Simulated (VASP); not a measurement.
# The (0 0 1) face of ZrSiTe in VASP, part 4 of 4

Aim: model the (0 0 1) face of ZrSiTe by a slab and find how far its highest filled level lies below the vacuum. The start is a cell from a database of measured crystal structures.

VASP 6.6.1; PBE; plane waves and PAW (Te, Zr_sv, Si).

Still holding for the runs below: The gap is under twice the smearing width, so the edge states are partly filled and the run can't tell a small gap from a semimetal.

So far. Step 3 (Potential and states of the slab): The vacuum level lies 5.08 eV above the Fermi level at the upper face; the two faces differ by 0.04 eV, the step that the slab's dipole of 0.003 e·Å makes. Step 5 (The slab in a field, field -0.2): Energy at zero smearing: -77.86906 eV.

## (6) The slab in a field, field -0.1

Input file INCAR:

```
SYSTEM = ZrSiTe
PREC = Normal
ENCUT = 300
EDIFF = 1E-06
NELM = 120
ISMEAR = 0
SIGMA = 0.05
LREAL = .FALSE.
ALGO = Fast
GGA = PE
NBANDS = 56
LORBIT = 11
LWAVE = .FALSE.
LCHARG = .FALSE.
KPAR = 2
IDIPOL = 3
LDIPOL = .TRUE.
DIPOL = 0.5 0.5 0.5
EFIELD = -0.1
LVHAR = .TRUE.
```

Input file POSCAR:

```
ZrSiTe
1.0
    3.6974000000      0.0000000000      0.0000000000
    0.0000000000      3.6974000000      0.0000000000
    0.0000000000      0.0000000000     31.3556616000
Te Zr Si
4 4 4
Direct
    0.5000000000      0.0000000000      0.2391912500
    0.0000000000      0.5000000000      0.4575780200
    0.5000000000      0.0000000000      0.5421538938
    0.0000000000      0.5000000000      0.7633127305
    0.0000000000      0.5000000000      0.2805216000
    0.5000000000      0.0000000000      0.4162476700
    0.0000000000      0.5000000000      0.5833777810
    0.5000000000      0.0000000000      0.7187887660
    0.0000000000      0.0000000000      0.3483846400
    0.5000000000      0.5000000000      0.3483846400
    0.0000000000      0.0000000000      0.6514249463
    0.5000000000      0.5000000000      0.6514249463
```

Input file KPOINTS:

```
Automatic mesh
0
Gamma
4 4 1
0 0 0
```

PAW data sets: Te, Zr_sv and Si (PBE family, release 64).

The run is started by

```console
$ mpirun -np 2 vasp_std
```

The program printed:

```text
[... set-up lines as in an earlier step ...]
 entering main loop
       N       E                     dE             d eps       ncg     rms          rms(c)
DAV:   1     0.501676367648E+03    0.50168E+03   -0.31617E+04   808   0.897E+02
DAV:   2    -0.264967611856E+02   -0.52817E+03   -0.51488E+03   784   0.270E+02
DAV:   3    -0.765157018544E+02   -0.50019E+02   -0.49423E+02   960   0.641E+01
DAV:   4    -0.828820927283E+02   -0.63664E+01   -0.63504E+01  1192   0.207E+01
DAV:   5    -0.832527364336E+02   -0.37064E+00   -0.37058E+00  1008   0.443E+00    0.276E+01
RMM:   6    -0.103324643479E+03   -0.20072E+02   -0.51167E+01   983   0.133E+01    0.177E+01
RMM:   7    -0.277314591272E+03   -0.17399E+03   -0.15834E+02  1093   0.192E+01    0.290E+01
RMM:   8    -0.105216185491E+03    0.17210E+03   -0.25215E+01   945   0.100E+01    0.212E+01
RMM:   9    -0.830212385639E+02    0.22195E+02   -0.67426E+00   946   0.534E+00    0.109E+01
RMM:  10    -0.795108077198E+02    0.35104E+01   -0.30701E+00  1004   0.428E+00    0.559E+00
RMM:  11    -0.796127044257E+02   -0.10190E+00   -0.16889E+00  1072   0.290E+00    0.428E+00
RMM:  12    -0.786292198425E+02    0.98348E+00   -0.47121E-01  1132   0.146E+00    0.283E+00
RMM:  13    -0.785145694905E+02    0.11465E+00   -0.14867E-01  1173   0.862E-01    0.248E+00
RMM:  14    -0.781747110517E+02    0.33986E+00   -0.19358E-01  1079   0.894E-01    0.159E+00
RMM:  15    -0.778763999403E+02    0.29831E+00   -0.30041E-01  1127   0.112E+00    0.655E-01
RMM:  16    -0.778623138749E+02    0.14086E-01   -0.75472E-02  1174   0.579E-01    0.541E-01
RMM:  17    -0.778641686523E+02   -0.18548E-02   -0.21959E-02  1249   0.325E-01    0.541E-01
RMM:  18    -0.778693985425E+02   -0.52299E-02   -0.11298E-02  1212   0.237E-01    0.543E-01
RMM:  19    -0.778656004065E+02    0.37981E-02   -0.74003E-03  1194   0.194E-01    0.574E-01
RMM:  20    -0.778791947795E+02   -0.13594E-01   -0.36414E-02  1215   0.461E-01    0.110E+00
RMM:  21    -0.778690107936E+02    0.10184E-01   -0.10417E-02  1192   0.226E-01    0.108E+00
RMM:  22    -0.778674669650E+02    0.15438E-02   -0.43516E-03  1222   0.142E-01    0.109E+00
RMM:  23    -0.778617960686E+02    0.56709E-02   -0.23676E-03  1109   0.125E-01    0.968E-01
RMM:  24    -0.778593591997E+02    0.24369E-02   -0.46140E-03  1147   0.168E-01    0.808E-01
RMM:  25    -0.778571451749E+02    0.22140E-02   -0.25837E-03  1140   0.151E-01    0.583E-01
RMM:  26    -0.778554900324E+02    0.16551E-02   -0.38515E-03  1162   0.167E-01    0.360E-01
RMM:  27    -0.778548101715E+02    0.67986E-03   -0.55217E-04  1097   0.722E-02    0.349E-01
RMM:  28    -0.778537646926E+02    0.10455E-02   -0.20278E-03  1160   0.130E-01    0.144E-01
RMM:  29    -0.778537442975E+02    0.20395E-04   -0.39131E-04  1179   0.528E-02    0.120E-01
RMM:  30    -0.778536838869E+02    0.60411E-04   -0.37737E-04  1093   0.524E-02    0.614E-02
RMM:  31    -0.778536623589E+02    0.21528E-04   -0.30506E-04  1133   0.438E-02    0.115E-02
RMM:  32    -0.778536759329E+02   -0.13574E-04   -0.10027E-04  1162   0.243E-02    0.146E-02
RMM:  33    -0.778536845084E+02   -0.85755E-05   -0.40178E-05  1042   0.151E-02    0.230E-02
RMM:  34    -0.778536852190E+02   -0.71062E-06   -0.18664E-05   930   0.100E-02    0.217E-02
WARNING in EDDRMM: call to ZHEGV failed, returncode =   6  3     41
RMM:  35    -0.778536865906E+02   -0.13716E-05   -0.12467E-05   872   0.829E-03    0.162E-02
RMM:  36    -0.778536897251E+02   -0.31345E-05   -0.10330E-05   913   0.806E-03    0.831E-03
RMM:  37    -0.778536932833E+02   -0.35582E-05   -0.71541E-06   695   0.611E-03    0.339E-03
WARNING in EDDRMM: call to ZHEGV failed, returncode =   8  4      6
RMM:  38    -0.778536952562E+02   -0.19729E-05   -0.49966E-06   628   0.475E-03    0.224E-03
RMM:  39    -0.778536967655E+02   -0.15093E-05   -0.34211E-06   571   0.387E-03    0.247E-03
RMM:  40    -0.778536977185E+02   -0.95298E-06   -0.25494E-06   514   0.307E-03
   1 F= -.77853698E+02 E0= -.77848031E+02  d E =-.113342E-01
```

Elapsed: 55 s, on 2 MPI ranks of Intel Xeon Platinum 8375C at 2.90GHz (Ice Lake), shared host; peak memory 0.4 GiB.

Parts of OUTCAR (step 6):

```text
   NELECT =      88.0000    total number of electrons

 dipolmoment           0.000000      0.000000     -0.139044 electrons x Angstroem

 E-fermi :   3.1693

 k-point     1 :       0.0000    0.0000    0.0000
  band No.  band energies     occupation
    ...
     40       2.3688      2.00000
     41       2.5963      2.00000
     42       2.5963      2.00000
     43       2.7626      2.00000
     44       2.7626      2.00000
     45       4.4378      0.00000
     46       4.5520      0.00000
     47       4.5766      0.00000
     48       4.6613      0.00000
     49       5.1722      0.00000
    ...

  Total        1.6008104      1.6008104      0.5721824      0.0000000      0.0000000      0.0000000
  in kB        5.9833119      5.9833119      2.1386330      0.0000000      0.0000000      0.0000000
  external PRESSURE =       4.7017523 kB  Pullay stress =       0.0000000 kB

 POSITION                                       TOTAL-FORCE (eV/Angst)
 -----------------------------------------------------------------------------------
      1.84870      0.00000      7.50000         0.000000      0.000000     -0.502767
      0.00000      1.84870     14.34766         0.000000      0.000000      0.024855
      1.84870      0.00000     16.99959         0.000000      0.000000     -0.001804
      0.00000      1.84870     23.93418         0.000000      0.000000      0.000271
      0.00000      1.84870      8.79594         0.000000      0.000000      0.510124
      1.84870      0.00000     13.05172         0.000000      0.000000     -0.115554
      0.00000      1.84870     18.29220         0.000000      0.000000      0.015925
      1.84870      0.00000     22.53810         0.000000      0.000000      0.021599
      0.00000      0.00000     10.92383         0.000000      0.000000      0.009642
      1.84870      1.84870     10.92383         0.000000      0.000000      0.009642
      0.00000      0.00000     20.42586         0.000000      0.000000      0.014033
      1.84870      1.84870     20.42586         0.000000      0.000000      0.014033
 -----------------------------------------------------------------------------------
    total drift:                                0.000000      0.000000     -0.001078

  FREE ENERGIE OF THE ION-ELECTRON SYSTEM (eV)
  ---------------------------------------------------
  free  energy   TOTEN  =       -77.8536977185 eV

  energy  without entropy=      -77.8423635415  energy(sigma->0) =      -77.84803063

 vacuum level on the upper side and lower side of the slab         8.830         7.624

[... 9 parts as in an earlier step ...]

[... 8 further parts left out ...]
```

This step gave:

- electronic cycles: 40
- free energy (TOTEN): -77.8537 eV
- energy at zero smearing: -77.8480 eV
- Fermi energy: 3.169 eV
- dipole moment: 0, 0, -0.1390 e·Å
- gap on the k-mesh: 0.02890 eV
- least direct gap on the k-mesh: 0.02890 eV

The planar average of the electrostatic potential oscillates, so the rows of the table below give means over windows of 1 Å about each position, cut where the curve ends. Its maxima inside the range that stand out by 2 % of the span (Å: eV): 9.9: -0.453, 12.0: -0.512, 15.7: 2.12, 19.4: -0.501, 21.5: -0.549, 23.1: -10.3. Its minima: 7.6: -15.1, 11.0: -19.6, 14.2: -15.3, 17.1: -15.4, 20.4: -19.6, 22.6: -11.5, 23.9: -14.6.

Zero at the Fermi level. The planar average of the electrostatic potential by height; means over each step:

| height (Å) | planar average of the electrostatic potential (eV) |
| --- | --- |
| 0 | 4.65 |
| 1 | 4.51 |
| 2 | 4.61 |
| 3 | 4.71 |
| 4 | 4.80 |
| 5 | 4.84 |
| 6 | 3.86 |
| 7 | -7.38 |
| 8 | -13.5 |
| 9 | -9.38 |
| 10 | -3.24 |
| 11 | -15.5 |
| 12 | -2.65 |
| 13 | -10.7 |
| 14 | -14.1 |
| 15 | -5.38 |
| 16 | -0.691 |
| 17 | -13.7 |
| 18 | -12.2 |
| 19 | -4.41 |
| 20 | -11.1 |
| 21 | -8.27 |
| 22 | -5.96 |
| 23 | -11.1 |
| 24 | -12.4 |
| 25 | 1.21 |
| 26 | 4.95 |
| 27 | 5.26 |
| 28 | 5.37 |
| 29 | 5.47 |
| 30 | 5.57 |
| 31 | 5.59 |

Force by atom:

| atom | x (eV/Å) | y (eV/Å) | z (eV/Å) | size |
| --- | --- | --- | --- | --- |
| Te1 | 0.000 | 0.000 | -0.503 | 0.503 |
| Te2 | 0.000 | 0.000 | 0.025 | 0.025 |
| Te3 | 0.000 | 0.000 | -0.002 | 0.002 |
| Te4 | 0.000 | 0.000 | 0.000 | 0.000 |
| Zr5 | 0.000 | 0.000 | 0.510 | 0.510 |
| Zr6 | 0.000 | 0.000 | -0.116 | 0.116 |
| Zr7 | 0.000 | 0.000 | 0.016 | 0.016 |
| Zr8 | 0.000 | 0.000 | 0.022 | 0.022 |
| Si9 | 0.000 | 0.000 | 0.010 | 0.010 |
| Si10 | 0.000 | 0.000 | 0.010 | 0.010 |
| Si11 | 0.000 | 0.000 | 0.014 | 0.014 |
| Si12 | 0.000 | 0.000 | 0.014 | 0.014 |

Energy at zero smearing: -77.84803 eV.

## (7) The slab in a field, field 0.1

Changes to INCAR since step 6:

```diff
@@ -18,3 +18,3 @@
 DIPOL = 0.5 0.5 0.5
-EFIELD = -0.1
+EFIELD = 0.1
 LVHAR = .TRUE.
```

POSCAR is that of step 6.

KPOINTS is that of step 6.

The run is started by

```console
$ mpirun -np 2 vasp_std
```

The program printed:

```text
[... set-up lines as in an earlier step ...]
 entering main loop
       N       E                     dE             d eps       ncg     rms          rms(c)
DAV:   1     0.505337910856E+03    0.50534E+03   -0.31568E+04   800   0.897E+02
DAV:   2    -0.255438509087E+02   -0.53088E+03   -0.51611E+03   768   0.271E+02
DAV:   3    -0.768789120200E+02   -0.51335E+02   -0.50747E+02   992   0.651E+01
DAV:   4    -0.827057157566E+02   -0.58268E+01   -0.58104E+01  1192   0.202E+01
[...]
RMM:  26    -0.778542097936E+02   -0.34802E-04   -0.32379E-04  1130   0.421E-02    0.131E-02
RMM:  27    -0.778542597163E+02   -0.49923E-04   -0.19036E-04  1112   0.294E-02    0.646E-03
RMM:  28    -0.778542899710E+02   -0.30255E-04   -0.12652E-04  1024   0.212E-02    0.478E-03
WARNING in EDDRMM: call to ZHEGV failed, returncode =   6  3      9
RMM:  29    -0.778543096577E+02   -0.19687E-04   -0.89097E-05  1012   0.173E-02    0.471E-03
RMM:  30    -0.778543210906E+02   -0.11433E-04   -0.62997E-05   892   0.135E-02    0.386E-03
WARNING in EDDRMM: call to ZHEGV failed, returncode =   8  4     11
RMM:  31    -0.778543297009E+02   -0.86103E-05   -0.45097E-05   773   0.110E-02    0.178E-03
RMM:  32    -0.778543379292E+02   -0.82284E-05   -0.35469E-05   778   0.941E-03    0.169E-03
RMM:  33    -0.778543441598E+02   -0.62306E-05   -0.26286E-05   680   0.813E-03    0.196E-03
RMM:  34    -0.778543499388E+02   -0.57790E-05   -0.22012E-05   697   0.727E-03    0.168E-03
RMM:  35    -0.778543541440E+02   -0.42052E-05   -0.16137E-05   615   0.639E-03    0.104E-03
WARNING in EDDRMM: call to ZHEGV failed, returncode =   6  3     13
WARNING in EDDRMM: call to ZHEGV failed, returncode =   6  3     28
RMM:  36    -0.778543566010E+02   -0.24570E-05   -0.14364E-05   628   0.585E-03    0.387E-04
RMM:  37    -0.778543579725E+02   -0.13715E-05   -0.10565E-05   564   0.522E-03    0.339E-04
RMM:  38    -0.778543587978E+02   -0.82535E-06   -0.89863E-06   512   0.475E-03
   1 F= -.77854359E+02 E0= -.77848687E+02  d E =-.113446E-01
```

Wall time 56 s (2 MPI ranks); peak memory 0.4 GiB.

Parts of OUTCAR (step 7):

```text
  Total        1.5975673      1.5975673      0.5695862      0.0000000      0.0000000      0.0000000
  in kB        5.9711901      5.9711901      2.1289292      0.0000000      0.0000000      0.0000000
  external PRESSURE =       4.6904365 kB  Pullay stress =       0.0000000 kB

 POSITION                                       TOTAL-FORCE (eV/Angst)
 -----------------------------------------------------------------------------------
      1.84870      0.00000      7.50000         0.000000      0.000000     -0.498973
      0.00000      1.84870     14.34766         0.000000      0.000000      0.030968
      1.84870      0.00000     16.99959         0.000000      0.000000      0.003486
      0.00000      1.84870     23.93418         0.000000      0.000000      0.003818
      0.00000      1.84870      8.79594         0.000000      0.000000      0.488502
      1.84870      0.00000     13.05172         0.000000      0.000000     -0.115296
      0.00000      1.84870     18.29220         0.000000      0.000000      0.016730
      1.84870      0.00000     22.53810         0.000000      0.000000      0.002062
      0.00000      0.00000     10.92383         0.000000      0.000000      0.014938
      1.84870      1.84870     10.92383         0.000000      0.000000      0.014938
      0.00000      0.00000     20.42586         0.000000      0.000000      0.019414
      1.84870      1.84870     20.42586         0.000000      0.000000      0.019414
 -----------------------------------------------------------------------------------
    total drift:                                0.000000      0.000000      0.002360

  FREE ENERGIE OF THE ION-ELECTRON SYSTEM (eV)
  ---------------------------------------------------
  free  energy   TOTEN  =       -77.8543587978 eV

  energy  without entropy=      -77.8430142261  energy(sigma->0) =      -77.84868651

[... 2 parts as in an earlier step ...]

[... 1 further part left out ...]
[key lines of the parts left out:]
E-fermi :   3.1661
```

The planar average of the electrostatic potential oscillates, so the rows of the table below give means over windows of 1 Å about each position, cut where the curve ends. Its maxima inside the range that stand out by 2 % of the span (Å: eV): 0.4: 5.62, 9.9: -0.451, 12.0: -0.512, 15.7: 2.12, 19.4: -0.501, 21.5: -0.552, 23.1: -10.3. Its minima: 7.6: -15.0, 11.0: -19.6, 14.2: -15.3, 17.1: -15.4, 20.4: -19.6, 22.6: -11.5, 23.9: -14.6.

Zero at the Fermi level. The planar average of the electrostatic potential by height; means over each step:

height (Å), planar average of the electrostatic potential (eV) and a bar from the least value:
```
        0        5.4 ##############################
        1        5.6 ##############################
        2        5.5 ##############################
        3        5.4 ##############################
        4        5.3 ##############################
        5        5.1 #############################
        6        4.0 ############################
        7       -7.3 ############
        8      -13.4 ###
        9       -9.4 #########
       10       -3.2 #################
       11      -15.5 
       12       -2.7 ##################
       13      -10.7 #######
       14      -14.1 ##
       15       -5.4 ##############
       16       -0.7 #####################
       17      -13.7 ###
       18      -12.2 #####
       19       -4.4 ################
       20      -11.1 ######
       21       -8.3 ##########
       22       -6.0 ##############
       23      -11.1 ######
       24      -12.4 ####
       25        1.1 ########################
       26        4.8 #############################
       27        4.9 #############################
       28        4.8 #############################
       29        4.7 #############################
       30        4.6 #############################
       31        4.6 #############################
```

Energy at zero smearing: -77.84869 eV.

## (8) The series together

Times are for 2 MPI ranks of Intel Xeon Platinum 8375C at 2.90GHz (Ice Lake), shared host. The runs compared:

| no. | field | electronic cycles | VBM (eV) | CBM (eV) | gap on the k-mesh (eV) | time | memory (GiB) |
| --- | --- | --- | --- | --- | --- | --- | --- |
| 1 | -0.2 | 46 | 3.157 | 3.187 | 0.02960 | 63 s | 0.4 |
| 2 | -0.1 | 40 | 3.156 | 3.185 | 0.02890 | 55 s | 0.4 |
| 3 | 0.1 | 38 | 3.152 | 3.180 | 0.02780 | 56 s | 0.4 |

The planar average of the electrostatic potential (-0.2) oscillates, so the rows of the table below give means over windows of 1 Å about each position, cut where the curve ends. Its maxima inside the range that stand out by 2 % of the span (Å: eV): 5.0: 4.73, 9.9: -0.454, 12.0: -0.512, 15.7: 2.12, 19.4: -0.502, 21.5: -0.548, 23.1: -10.3, 30.9: 6.24. Its minima: 0.4: 3.87, 7.6: -15.1, 11.0: -19.6, 14.2: -15.3, 17.1: -15.4, 20.4: -19.6, 22.6: -11.5, 23.9: -14.6.

The runs together. Planar average of the electrostatic potential against height; means over each step:

| height (Å) | -0.2 (eV) | -0.1 (eV) | 0.1 (eV) |
| --- | --- | --- | --- |
| 0 | 4.25 | 4.65 | 5.44 |
| 1 | 3.98 | 4.51 | 5.57 |
| 2 | 4.18 | 4.61 | 5.47 |
| 3 | 4.38 | 4.71 | 5.37 |
| 4 | 4.58 | 4.80 | 5.26 |
| 5 | 4.71 | 4.84 | 5.10 |
| 6 | 3.81 | 3.86 | 3.97 |
| 7 | -7.39 | -7.38 | -7.34 |
| 8 | -13.5 | -13.5 | -13.4 |
| 9 | -9.39 | -9.38 | -9.36 |
| 10 | -3.25 | -3.24 | -3.24 |
| 11 | -15.5 | -15.5 | -15.5 |
| 12 | -2.65 | -2.65 | -2.65 |
| 13 | -10.7 | -10.7 | -10.7 |
| 14 | -14.1 | -14.1 | -14.1 |
| 15 | -5.38 | -5.38 | -5.37 |
| 16 | -0.691 | -0.691 | -0.690 |
| 17 | -13.7 | -13.7 | -13.7 |
| 18 | -12.2 | -12.2 | -12.2 |
| 19 | -4.41 | -4.41 | -4.41 |
| 20 | -11.1 | -11.1 | -11.1 |
| 21 | -8.27 | -8.27 | -8.27 |
| 22 | -5.95 | -5.96 | -5.96 |
| 23 | -11.1 | -11.1 | -11.1 |
| 24 | -12.4 | -12.4 | -12.4 |
| 25 | 1.24 | 1.21 | 1.14 |
| 26 | 5.04 | 4.95 | 4.76 |
| 27 | 5.45 | 5.26 | 4.88 |
| 28 | 5.66 | 5.37 | 4.80 |
| 29 | 5.86 | 5.47 | 4.70 |
| 30 | 6.06 | 5.57 | 4.60 |
| 31 | 6.10 | 5.59 | 4.57 |

## (9) Derived quantities

This step: slab, PBE; plane waves and PAW (VASP 6.6.1).

No new run; the numbers come from the runs before.

Numbers from this step:

```
polarisability per area of the slab or monolayer : 1.499 Å
```

VASP counts both for electrons: a positive EFIELD is a field along -c, and a positive dipole, in electrons times A, points along -c. Field, by row:

| EFIELD (eV/Å) | dipole along z (e Å) | energy change (eV) |
| --- | --- | --- |
| -0.2 | -0.2814 | -0.02782 |
| -0.1 | -0.139 | -0.006791 |
| 0 | 0.003225 | 0 |
| 0.1 | 0.1457 | -0.007447 |

The polarisability is the slope of the dipole against the field, as a volume for each unit of area.

## (10) Outcome

```json
{
 "work function of the slab": "5.08 eV",
 "polarisability per area of the slab or monolayer": "1.50 Å"
}
```

**Reading.** The work function is 5.08 eV at the upper face and 5.04 eV at the lower, which was held as cut. The crystal is layered and no dispersion term is used, so the spacing and binding between its layers, and what hangs on them, are unreliable. The atom that ends on top (Te) moved outwards by 0.08 Å. Spin-orbit coupling is left out, which matters for the heavy elements here. The cell in the plane was kept as given and was not relaxed here.

[Lines on the potential files, build, host, timing and source positions are cut from VASP's logs without a mark.]

[Logs are printed without paths, hosts, clocks, repeated set-up lines and the standing remarks that a program may print on its own settings, such as how far it seeks lower states.]

[Hosts, paths, dates, database ids (printed as entryN), source tags and the programs' standing remarks are cut or masked in the printed files.]

[In band tables of VASP the shares of atoms and orbitals are scaled to a sum of 1 inside the atoms' spheres.]

[Runs that stopped without an error message from VASP are left out.]
